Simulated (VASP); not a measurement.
Set up this calculation in VASP 6.6.1, as the native input.

- Task: single point
- Functional: PBE
- Potentials or basis: VASP PAW PBE potentials, release 64 (Pt, Pd)
- Cutoff: 520 eV
- k mesh: 8 × 8 × 1
- Occupations: fermi-dirac, width 0.05 eV
- Spin: no spin polarisation
- Hubbard terms: Pd d U = 4 eV, Pt d U = 4 eV
- Dipole correction: yes
- Further INCAR settings: ALGO = Normal; EDIFF = 1e-06; NBANDS = 39

The structure of PdPt lies in POSCAR:

```
PdPt
1.0
    2.7668025956      0.0000000000      0.0000000000
   -1.3834012978      2.3961213350      0.0000000000
    0.0000000000      0.0000000000     26.4009171702
Pt Pd
3 3
Direct
    0.3333333333      0.6666666667      0.2840810397
    0.0000000000      0.0000000000      0.4568162079
    0.6666666666      0.3333333333      0.6295513762
    0.6666666667      0.3333333333      0.3704486238
    0.3333333333      0.6666666667      0.5431837921
    0.0000000000      0.0000000000      0.7159189603
```

These files were run (other wordings do the same):

INCAR

```
  ALGO = Normal
  DIPOL = 0.5 0.5 0.500
  EDIFF = 1E-6
  ENCUT = 520
  GGA = PE
  IDIPOL = 3
  ISIF = 2
  ISMEAR = -1
  LASPH = True
  LCHARG = False
  LDAU = True
  LDAUJ = 0 0
  LDAUL = 2 2
  LDAUPRINT = 1
  LDAUTYPE = 2
  LDAUU = 4 4
  LDIPOL = True
  LMAXMIX = 4
  LREAL = False
  LWAVE = False
  NBANDS = 39
  NELM = 80
  PREC = Accurate
  SIGMA = 0.05
```

KPOINTS

```
k-points
0
Gamma
  8 8 1
```

Potentials or basis: VASP PAW PBE potentials, release 64 (Pt, Pd).

Run with:

```bash
$ cat potpaw_PBE.64/Pt/POTCAR potpaw_PBE.64/Pd/POTCAR > POTCAR
$ mpirun -np 1 vasp_std > vasp.out
```

Results of the run:

```
Largest force          : 0.209 eV/Å
Band gap on the k mesh : none (metal or under the smearing width)
```

Caveat: U without spin polarisation on a metal has little footing; the U is typed as a test and isn't derived for this compound.

Run time: 120 s on 1 thread of Intel(R) Xeon(R) Platinum 8488C (Sapphire Rapids), with other jobs on the host, peak memory 0.35 GiB.
